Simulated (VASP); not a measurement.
# MnZn3 (Pm-3m) in VASP: further runs

MnZn3 is run at these levels: r2SCAN; tasks: single point.

All numbers are computed with VASP 6.6.1; they aren't measurements. Logs are shortened: lines on timing, memory, paths and dates and some standing lists are left out, and cuts for length are marked.

### Step 1. The cell of the first run

The structure is cubic, space group Pm-3m (No. 221). Conventional cell: a = 3.886 Å, b = 3.886 Å, c = 3.886 Å, α = 90.00°, β = 90.00°, γ = 90.00°. Within 3.6 Å of Mn (site symmetry m-3m) lie 12 Zn at 2.75 Å. Zn (site symmetry 4/mmm) has 4 Mn at 2.75 Å and 8 Zn at 2.75 Å within 3.6 Å.

### Step 2. Single point, r2SCAN, collinear spin, ferromagnetic start

File POSCAR:

```
MnZn3
1.0
    3.8855636589      0.0000000000      0.0000000000
    0.0000000000      3.8855636589      0.0000000000
    0.0000000000      0.0000000000      3.8855636589
Mn Zn
1 3
Direct
    0.0000000000      0.0000000000      0.0000000000
    0.0000000000      0.5000000000      0.5000000000
    0.5000000000      0.0000000000      0.5000000000
    0.5000000000      0.5000000000      0.0000000000
```

File INCAR.step1:

```
SYSTEM = MnZn3
ALGO = Normal
EDIFF = 1E-4
ENCUT = 520
GGA = PE
ISMEAR = -1
ISPIN = 2
LASPH = .TRUE.
LCHARG = .FALSE.
LMAXMIX = 4
LREAL = .FALSE.
LWAVE = .TRUE.
MAGMOM = 2.8 0 0 0
NBANDS = 36
NELM = 150
PREC = Accurate
SIGMA = 0.1
```

File INCAR.step2:

```
SYSTEM = MnZn3
ALGO = Normal
EDIFF = 1E-6
ENCUT = 520
ISIF = 2
ISMEAR = -1
ISPIN = 2
ISTART = 1
LASPH = .TRUE.
LCHARG = .FALSE.
LMAXMIX = 4
LMIXTAU = .TRUE.
LORBIT = 11
LREAL = .FALSE.
LWAVE = .FALSE.
MAGMOM = 2.8 0 0 0
METAGGA = R2SCAN
NBANDS = 36
NELM = 150
PREC = Accurate
SIGMA = 0.1
```

File KPOINTS:

```
k-points
0
G
  6 6 6
  0 0 0
```

Potentials or basis: VASP PAW PBE potentials, release 64 (Mn_pv, Zn).

Run with:

```bash
$ cat potpaw_PBE.64/Mn_pv/POTCAR potpaw_PBE.64/Zn/POTCAR > POTCAR
$ cp INCAR.step1 INCAR
$ mpirun -np 1 vasp_std > vasp.out
$ cp INCAR.step2 INCAR
$ mpirun -np 1 vasp_std > vasp.out
```

OUTCAR:

```text
SYSTEM = MnZn3
   EDIFF = 1E-6
   ENCUT = 520
   ISIF = 2
   ISMEAR = -1
   ISPIN = 2
   ISTART = 1
   LASPH = .TRUE.
   LORBIT = 11
   LREAL = .FALSE.
   METAGGA = R2SCAN
   NELM = 150
   PREC = Accurate

 ion  position               nearest neighbor table
   1  0.000  0.000  0.000-   2 2.75   3 2.75   4 2.75   2 2.75   3 2.75   2 2.75   4 2.75   2 2.75
                             3 2.75   4 2.75   3 2.75   4 2.75
   2  0.000  0.500  0.500-   1 2.75   3 2.75   4 2.75   1 2.75   4 2.75   1 2.75   3 2.75   1 2.75
                             3 2.75   4 2.75   4 2.75   3 2.75
   3  0.500  0.000  0.500-   1 2.75   2 2.75   4 2.75   1 2.75   4 2.75   2 2.75   4 2.75   4 2.75
                             1 2.75   2 2.75   1 2.75   2 2.75
   4  0.500  0.500  0.000-   1 2.75   2 2.75   3 2.75   2 2.75   3 2.75   1 2.75   3 2.75   3 2.75
                             1 2.75   2 2.75   2 2.75   1 2.75

  LATTYP: Found a simple cubic cell.
 ALAT       =     3.8855636589

  Lattice vectors:

 A1 = (   3.8855636589,   0.0000000000,   0.0000000000)
 A2 = (   0.0000000000,   3.8855636589,   0.0000000000)
 A3 = (   0.0000000000,   0.0000000000,   3.8855636589)

Analysis of symmetry for initial positions (statically):
=====================================================================
 Subroutine PRICEL returns:
 Original cell was already a primitive cell.

 Routine SETGRP: Setting up the symmetry group for a
 simple cubic supercell.

 Subroutine GETGRP returns: Found 48 space group operations
 (whereof 48 operations were pure point group operations)
 out of a pool of 48 trial point group operations.

The static configuration has the point symmetry O_h .

Analysis of symmetry for dynamics (positions and initial velocities):
=====================================================================
 Subroutine PRICEL returns:
 Original cell was already a primitive cell.

 Routine SETGRP: Setting up the symmetry group for a
 simple cubic supercell.

 Subroutine GETGRP returns: Found 48 space group operations
 (whereof 48 operations were pure point group operations)
 out of a pool of 48 trial point group operations.

The dynamic configuration has the point symmetry O_h .

Analysis of structural, dynamic, and magnetic symmetry:
=====================================================================
 Subroutine PRICEL returns:
 Original cell was already a primitive cell.

 Routine SETGRP: Setting up the symmetry group for a
 simple cubic supercell.

 Subroutine GETGRP returns: Found 48 space group operations
 (whereof 48 operations were pure point group operations)
 out of a pool of 48 trial point group operations.

The overall configuration has the point symmetry O_h .

 Subroutine INISYM returns: Found 48 space group operations
 (whereof 48 operations are pure point group operations),
 and found     1 'primitive' translations

----------------------------------------------------------------------------------------

                                     Primitive cell

  volume of cell :      58.6627

  direct lattice vectors                    reciprocal lattice vectors
     3.885563659  0.000000000  0.000000000     0.257362918  0.000000000  0.000000000
     0.000000000  3.885563659  0.000000000     0.000000000  0.257362918  0.000000000
     0.000000000  0.000000000  3.885563659     0.000000000  0.000000000  0.257362918

  length of vectors
     3.885563659  3.885563659  3.885563659     0.257362918  0.257362918  0.257362918

  position of ions in fractional coordinates (direct lattice)
     0.000000000  0.000000000  0.000000000
     0.000000000  0.500000000  0.500000000
     0.500000000  0.000000000  0.500000000
     0.500000000  0.500000000  0.000000000

  ion indices of the primitive-cell ions
   primitive index   ion index
                 1           1
                 2           2
                 3           3
                 4           4

----------------------------------------------------------------------------------------

 KPOINTS: k-points

Automatic generation of k-mesh.
 Grid dimensions read from file:
 generate k-points for:    6    6    6

 Generating k-lattice:

  Cartesian coordinates                     Fractional coordinates (reciprocal lattice)
     0.042893820  0.000000000  0.000000000     0.166666667  0.000000000  0.000000000
     0.000000000  0.042893820  0.000000000     0.000000000  0.166666667  0.000000000
     0.000000000  0.000000000  0.042893820     0.000000000  0.000000000  0.166666667

  Length of vectors
     0.042893820  0.042893820  0.042893820

  Shift w.r.t. Gamma in fractional coordinates (k-lattice)
     0.000000000  0.000000000  0.000000000

 Subroutine IBZKPT returns following result:
 ===========================================

 Found     20 irreducible k-points:

 Following reciprocal coordinates:
            Coordinates               Weight
  0.000000  0.000000  0.000000      1.000000
  0.166667  0.000000  0.000000      6.000000
[... 29 lines left out ...]
   IBRION =     -1    ionic relax: 0-MD 1-quasi-New 2-CG
   NFREE  =      0    steps in history (QN), initial steepest desc. (CG)
   ISIF   =      2    stress and relaxation
   ISYM   =      2    0-nonsym 1-usesym 2-fastsym
   POTIM  = 0.5000    time-step for ionic-motion
   TEBEG  =    0.0;   TEEND  =   0.0 temperature during run
   PSTRESS=    0.0 pullay stress
   NELECT =      49.0000    total number of electrons
   NUPDOWN=      -1.0000    fix difference up-down
   EMIN   =  10.00;   EMAX   =-10.00  energy-range for DOS
   EFERMI =   0.00;   METHOD = LEGACY
   ISMEAR =    -1;   SIGMA  =   0.10  broadening in eV -4-tet -1-fermi 0-gaus
   EFERMI_NEDOS =   21; number of points for ismear=-14 and -15
   IALGO  =     38    algorithm
   IMIX   =      4    mixing-type and parameters
     AMIX     =   0.40;   BMIX     =  1.00
     AMIX_MAG =   1.60;   BMIX_MAG =  1.00
  volume/ion in A,a.u.               =      14.67        98.97
  Fermi-wavevector in a.u.,A,eV,Ry     =   1.541770  2.913522 32.341779  2.377054
  Thomas-Fermi vector in A             =   2.647669
   LORBIT       =     11    0 simple, 1 ext, 2 COOP (PROOUT), +10 PAW based schemes
   METAGGA = R2SCAN    functional components
   LHFCALC =     F    Hartree Fock is set to
   AEXX    =    0.0000 exact exchange contribution
   IVDW    =     0    specifies the selected vdW correction
   LEPSILON=     F    determine dielectric tensor
   LRPA    =     F    only Hartree local field effects (RPA)
 spin polarized calculation
  energy-cutoff  :      520.00
  volume of cell :       58.66
 maximum number of plane-waves:      1596
 NGX is ok and might be reduce to    30
   NGX = 15   NGY = 15   NGZ = 15

 number of electron      48.9999863 magnetization       3.4045860

 Free energy of the ion-electron system (eV)
  ---------------------------------------------------
  ext. energy  EPLUGINS =         0.00000000
  ---------------------------------------------------
  free energy    TOTEN  =       -41.87606533 eV

  energy without entropy =      -41.80635765  energy(sigma->0) =      -41.84121149

 E-fermi :   4.1525     XC(G=0): -12.9648

 val. band max:        4.1516011394   @ k =   0.3333   0.1667   0.1667
 cond. band min:       4.1662112079   @ k =   0.3333   0.1667   0.1667
 fundamental gap:      0.0146100685
 Fermi energy:         4.1524863496

 spin component 1

 k-point     1 :       0.0000    0.0000    0.0000
  band No.  band energies     occupation
      1     -48.1819      1.00000
      2     -48.1819      1.00000
      3     -48.1819      1.00000
      4      -6.1475      1.00000
      5      -4.3082      1.00000
      6      -4.0757      1.00000
[... 769 lines left out ...]
     35      21.0891      0.00000
     36      21.0891      0.00000
 Fermi energy:         4.1524863496

 spin component 2

 k-point     1 :       0.0000    0.0000    0.0000
  band No.  band energies     occupation
      1     -43.0746      1.00000
      2     -43.0746      1.00000
      3     -43.0746      1.00000
      4      -6.3415      1.00000
      5      -4.2818      1.00000
      6      -4.0952      1.00000
[... 769 lines left out ...]
     35      20.9307      0.00000
     36      20.9307      0.00000

------------------------ aborting loop because EDIFF is reached ----------------------------------------

  FORCE on cell =-STRESS in cart. coord.  units (eV):
  Direction    XX          YY          ZZ          XY          YZ          ZX
  --------------------------------------------------------------------------------------
  -------------------------------------------------------------------------------------
  Total       -1.5925739     -1.5925739     -1.5925739      0.0000000      0.0000000     -0.0000000
  in kB      -43.4958758    -43.4958758    -43.4958758      0.0000000      0.0000000     -0.0000000
  external PRESSURE =     -43.4958758 kB  Pullay stress =       0.0000000 kB

 VOLUME and BASIS-vectors are now :
 -----------------------------------------------------------------------------
  energy-cutoff  :      520.00
  volume of cell :       58.66
      direct lattice vectors                 reciprocal lattice vectors
     3.885563659  0.000000000  0.000000000     0.257362918  0.000000000  0.000000000
     0.000000000  3.885563659  0.000000000     0.000000000  0.257362918  0.000000000
     0.000000000  0.000000000  3.885563659     0.000000000  0.000000000  0.257362918

 POSITION                                       TOTAL-FORCE (eV/Angst)
 -----------------------------------------------------------------------------------
      0.00000      0.00000      0.00000         0.000000      0.000000      0.000000
      0.00000      1.94278      1.94278         0.000000      0.000000      0.000000
      1.94278      0.00000      1.94278         0.000000      0.000000      0.000000
      1.94278      1.94278      0.00000         0.000000      0.000000      0.000000
 -----------------------------------------------------------------------------------
    total drift:                                0.000000      0.000000     -0.000000

  FREE ENERGIE OF THE ION-ELECTRON SYSTEM (eV)
  ---------------------------------------------------
  free  energy   TOTEN  =       -41.8760653316 eV

  energy  without entropy=      -41.8063576531  energy(sigma->0) =      -41.84121149

 total charge

# of ion       s       p       d       tot
------------------------------------------
    1        0.288   6.216   4.979  11.482
    2        0.591   0.500   9.726  10.817
    3        0.591   0.500   9.726  10.817
    4        0.591   0.500   9.726  10.817
--------------------------------------------------
tot          2.060   7.716  34.157  43.934

 magnetization (x)

# of ion       s       p       d       tot
------------------------------------------
    1        0.047   0.021   3.645   3.713
    2       -0.041  -0.050   0.006  -0.085
    3       -0.041  -0.050   0.006  -0.085
    4       -0.041  -0.050   0.006  -0.085
--------------------------------------------------
tot         -0.075  -0.129   3.662   3.459
```

Wall time 11 min (1 thread of Oxide Virtual Turin-like, shared host); peak memory 0.19 GiB.

Results:

```
Free energy                                           : -41.8761 eV
Pressure                                              : -4.3 GPa
Net moment                                            : 3.40 μB per cell
Site moments                                          : Mn +3.71; Zn -0.09 μB
Valence electrons inside the program's atomic spheres : Mn 11.48; Zn 10.82
```

Levels at points of the mesh, in eV from the Fermi level:
Spin up:
```
           k point  band 23  band 24  band 25  band 26  band 27  band 28  band 29  band 30  band 31  band 32
(0.00, 0.00, 0.00)    -2.66    -2.66    -0.37    -0.37    -0.37     3.42     3.42     4.17     9.31     9.31
(0.50, 0.00, 0.00)    -3.33    -2.77    -2.68     3.48     3.48     3.51     3.51     4.01     5.00     5.86
(0.50, 0.50, 0.00)    -3.17    -3.17    -2.85    -1.94    -1.58     5.69     6.69     6.69     6.92     7.01
(0.50, 0.50, 0.50)    -2.73    -2.73    -2.31    -2.31    -2.31     0.54     0.54     0.54     1.54    16.57
```
Spin down:
```csv
k point,band 20,band 21,band 22,band 23,band 24,band 25,band 26,band 27
"(0.00, 0.00, 0.00)",-0.50,-0.50,-0.50,-0.47,-0.47,1.64,1.64,1.64
"(0.50, 0.00, 0.00)",-6.95,-0.25,-0.25,-0.02,1.64,1.90,3.64,3.64
"(0.50, 0.50, 0.00)",-4.43,-4.43,-3.85,0.50,0.50,2.02,2.13,2.26
"(0.50, 0.50, 0.50)",-2.52,-2.52,-2.52,-2.49,-2.49,-2.49,2.17,2.17
```

Caveat: the PAW data sets were made with another functional, which shifts forces and pressure a little.

### Step 3. Single point, r2SCAN, collinear spin, ferromagnetic start

This run uses another cell than the first one, of 14.95 Å³/atom, 1.020 times its volume.

File POSCAR:

```
MnZn3
1.0
    3.9107952987      0.0000000000      0.0000000000
    0.0000000000      3.9107952987      0.0000000000
    0.0000000000      0.0000000000      3.9107952987
Mn Zn
1 3
Direct
    0.0000000000      0.0000000000      0.0000000000
    0.0000000000      0.5000000000      0.5000000000
    0.5000000000      0.0000000000      0.5000000000
    0.5000000000      0.5000000000      0.0000000000
```

File INCAR.step1:

```
  ALGO = Normal
  EDIFF = 1E-4
  ENCUT = 520
  GGA = PE
  ISMEAR = -1
  ISPIN = 2
  LASPH = True
  LCHARG = False
  LMAXMIX = 4
  LREAL = False
  LWAVE = True
  MAGMOM = 2.8 0 0 0
  NBANDS = 36
  NELM = 150
  PREC = Accurate
  SIGMA = 0.1
```

File INCAR.step2:

```
  ALGO = Normal
  EDIFF = 1E-6
  ENCUT = 520
  ISIF = 2
  ISMEAR = -1
  ISPIN = 2
  ISTART = 1
  LASPH = True
  LCHARG = False
  LMAXMIX = 4
  LMIXTAU = True
  LORBIT = 11
  LREAL = False
  LWAVE = False
  MAGMOM = 2.8 0 0 0
  METAGGA = R2SCAN
  NBANDS = 36
  NELM = 150
  PREC = Accurate
  SIGMA = 0.1
```

File KPOINTS:

```
k-points
0
Gamma
  6 6 6
```

Potentials or basis: VASP PAW PBE potentials, release 64 (Mn_pv, Zn).

Run with:

```bash
$ cat potpaw_PBE.64/Mn_pv/POTCAR potpaw_PBE.64/Zn/POTCAR > POTCAR
$ cp INCAR.step1 INCAR
$ mpirun -np 1 vasp_std > vasp.out
$ cp INCAR.step2 INCAR
$ mpirun -np 1 vasp_std > vasp.out
```

Run time: 11 min. Hardware: 1 thread of Oxide Virtual Turin-like, shared host; peak memory 0.2 GiB.

Results (log left out):

| Quantity | Value |
| --- | --- |
| Free energy | -41.8392 eV |
| Pressure | -5.7 GPa |
| Net moment | 3.47 μB per cell |
| Site moments | Mn +3.76; Zn -0.08 μB |
| Valence electrons inside the program's atomic spheres | Mn 11.46; Zn 10.80 |

Levels at points of the mesh, in eV from the Fermi level:
Spin up:
```tsv
k point	band 24	band 25	band 26	band 27	band 28	band 29	band 30	band 31
(0.00, 0.00, 0.00)	-2.73	-0.37	-0.37	-0.37	3.28	3.28	4.05	9.18
(0.50, 0.00, 0.00)	-2.83	-2.75	3.40	3.40	3.44	3.44	3.87	4.93
(0.50, 0.50, 0.00)	-3.21	-2.90	-2.01	-1.65	5.61	6.56	6.56	6.78
(0.50, 0.50, 0.50)	-2.79	-2.28	-2.28	-2.28	0.43	0.43	0.43	1.43
```
Spin down:
```tsv
k point	band 19	band 20	band 21	band 22	band 23	band 24	band 25	band 26	band 27	band 28
(0.00, 0.00, 0.00)	-6.95	-0.49	-0.49	-0.49	-0.47	-0.47	1.64	1.64	1.64	5.01
(0.50, 0.00, 0.00)	-6.95	-6.95	-0.22	-0.22	0.00	1.64	1.89	3.57	3.57	3.69
(0.50, 0.50, 0.00)	-5.70	-4.42	-4.42	-3.80	0.52	0.52	2.01	2.10	2.25	5.41
(0.50, 0.50, 0.50)	-2.89	-2.49	-2.49	-2.49	-2.48	-2.48	-2.48	2.16	2.16	2.82
```

Caveat: the PAW data sets were made with another functional, which shifts forces and pressure a little.

### Step 4. Single point, r2SCAN, collinear spin, ferromagnetic start

This run uses another cell than the first one, of 15.24 Å³/atom, 1.039 times its volume.

File POSCAR:

```
MnZn3
1.0
    3.9357054945      0.0000000000      0.0000000000
    0.0000000000      3.9357054945      0.0000000000
    0.0000000000      0.0000000000      3.9357054945
Mn Zn
1 3
Direct
    0.0000000000      0.0000000000      0.0000000000
    0.0000000000      0.5000000000      0.5000000000
    0.5000000000      0.0000000000      0.5000000000
    0.5000000000      0.5000000000      0.0000000000
```

File INCAR.step1:

```
  PREC = Accurate
  ENCUT = 520
  ISMEAR = -1
  SIGMA = 0.1
  LREAL = False
  LASPH = True
  NELM = 150
  ISPIN = 2
  MAGMOM = 2.8 0 0 0
  LMAXMIX = 4
  NBANDS = 36
  GGA = PE
  ALGO = Normal
  EDIFF = 1E-4
  LWAVE = True
  LCHARG = False
```

File INCAR.step2:

```
  PREC = Accurate
  ENCUT = 520
  EDIFF = 1E-7
  ISMEAR = -1
  SIGMA = 0.1
  LREAL = False
  LASPH = True
  NELM = 150
  ALGO = Normal
  ISIF = 2
  LWAVE = False
  LCHARG = False
  ISPIN = 2
  MAGMOM = 2.8 0 0 0
  LORBIT = 11
  LMAXMIX = 4
  METAGGA = R2SCAN
  LMIXTAU = True
  NBANDS = 36
  ISTART = 1
```

File KPOINTS:

```
regular mesh
0
Gamma
  6 6 6
```

Run with:

```bash
$ cat potpaw_PBE.64/Mn_pv/POTCAR potpaw_PBE.64/Zn/POTCAR > POTCAR
$ cp INCAR.step1 INCAR
$ mpirun -np 1 vasp_std > vasp.out
$ cp INCAR.step2 INCAR
$ mpirun -np 1 vasp_std > vasp.out
```

Run time: 13 min. Hardware: 1 thread of Oxide Virtual Turin-like, shared host; peak memory 0.2 GiB.

Results (log left out):

```
Free energy                                           : -41.7932 eV
Pressure                                              : -6.9 GPa
Net moment                                            : 3.52 μB per cell
Site moments                                          : Mn +3.80; Zn -0.08 μB
Valence electrons inside the program's atomic spheres : Mn 11.44; Zn 10.78
```

Levels at points of the mesh, in eV from the Fermi level:
Spin up:
```csv
k point,band 23,band 24,band 25,band 26,band 27,band 28,band 29,band 30,band 31,band 32
"(0.00, 0.00, 0.00)",-2.79,-2.79,-0.37,-0.37,-0.37,3.14,3.14,3.94,9.05,9.05
"(0.50, 0.00, 0.00)",-3.40,-2.88,-2.81,3.33,3.33,3.37,3.37,3.73,4.86,5.64
"(0.50, 0.50, 0.00)",-3.26,-3.26,-2.96,-2.07,-1.72,5.53,6.44,6.44,6.64,6.74
"(0.50, 0.50, 0.50)",-2.85,-2.80,-2.25,-2.25,-2.25,0.32,0.32,0.32,1.31,16.06
```
Spin down:
```tsv
k point	band 21	band 22	band 23	band 24	band 25	band 26
(0.00, 0.00, 0.00)	-0.48	-0.48	-0.48	-0.48	1.64	1.64
(0.50, 0.00, 0.00)	-0.19	-0.19	0.02	1.64	1.88	3.51
(0.50, 0.50, 0.00)	-4.41	-3.76	0.53	0.53	2.00	2.08
(0.50, 0.50, 0.50)	-2.50	-2.50	-2.45	-2.45	-2.45	2.14
```

Caveat: the PAW data sets were made with another functional, which shifts forces and pressure a little.

### Step 5. Summary

```csv
cell,gap on the mesh (eV),pressure (GPa),moment (μB)
"a = 3.886 Å, 4 atoms",none,-4.3,3.40
"a = 3.911 Å, 4 atoms",none,-5.7,3.47
"a = 3.936 Å, 4 atoms",none,-6.9,3.52
```

Alike in all rows: task single point; level r2SCAN; potentials or basis VASP PAW PBE potentials, release 64 (Mn_pv, Zn); spin collinear, ferromagnetic start; k mesh 6 × 6 × 6; cutoff (eV) 520; smearing fermi-dirac 0.1 eV.

Caveats: the PAW data sets were made with another functional, which shifts forces and pressure a little.

Total energies depend on the potentials used, so only differences within one code and one set of settings carry meaning.
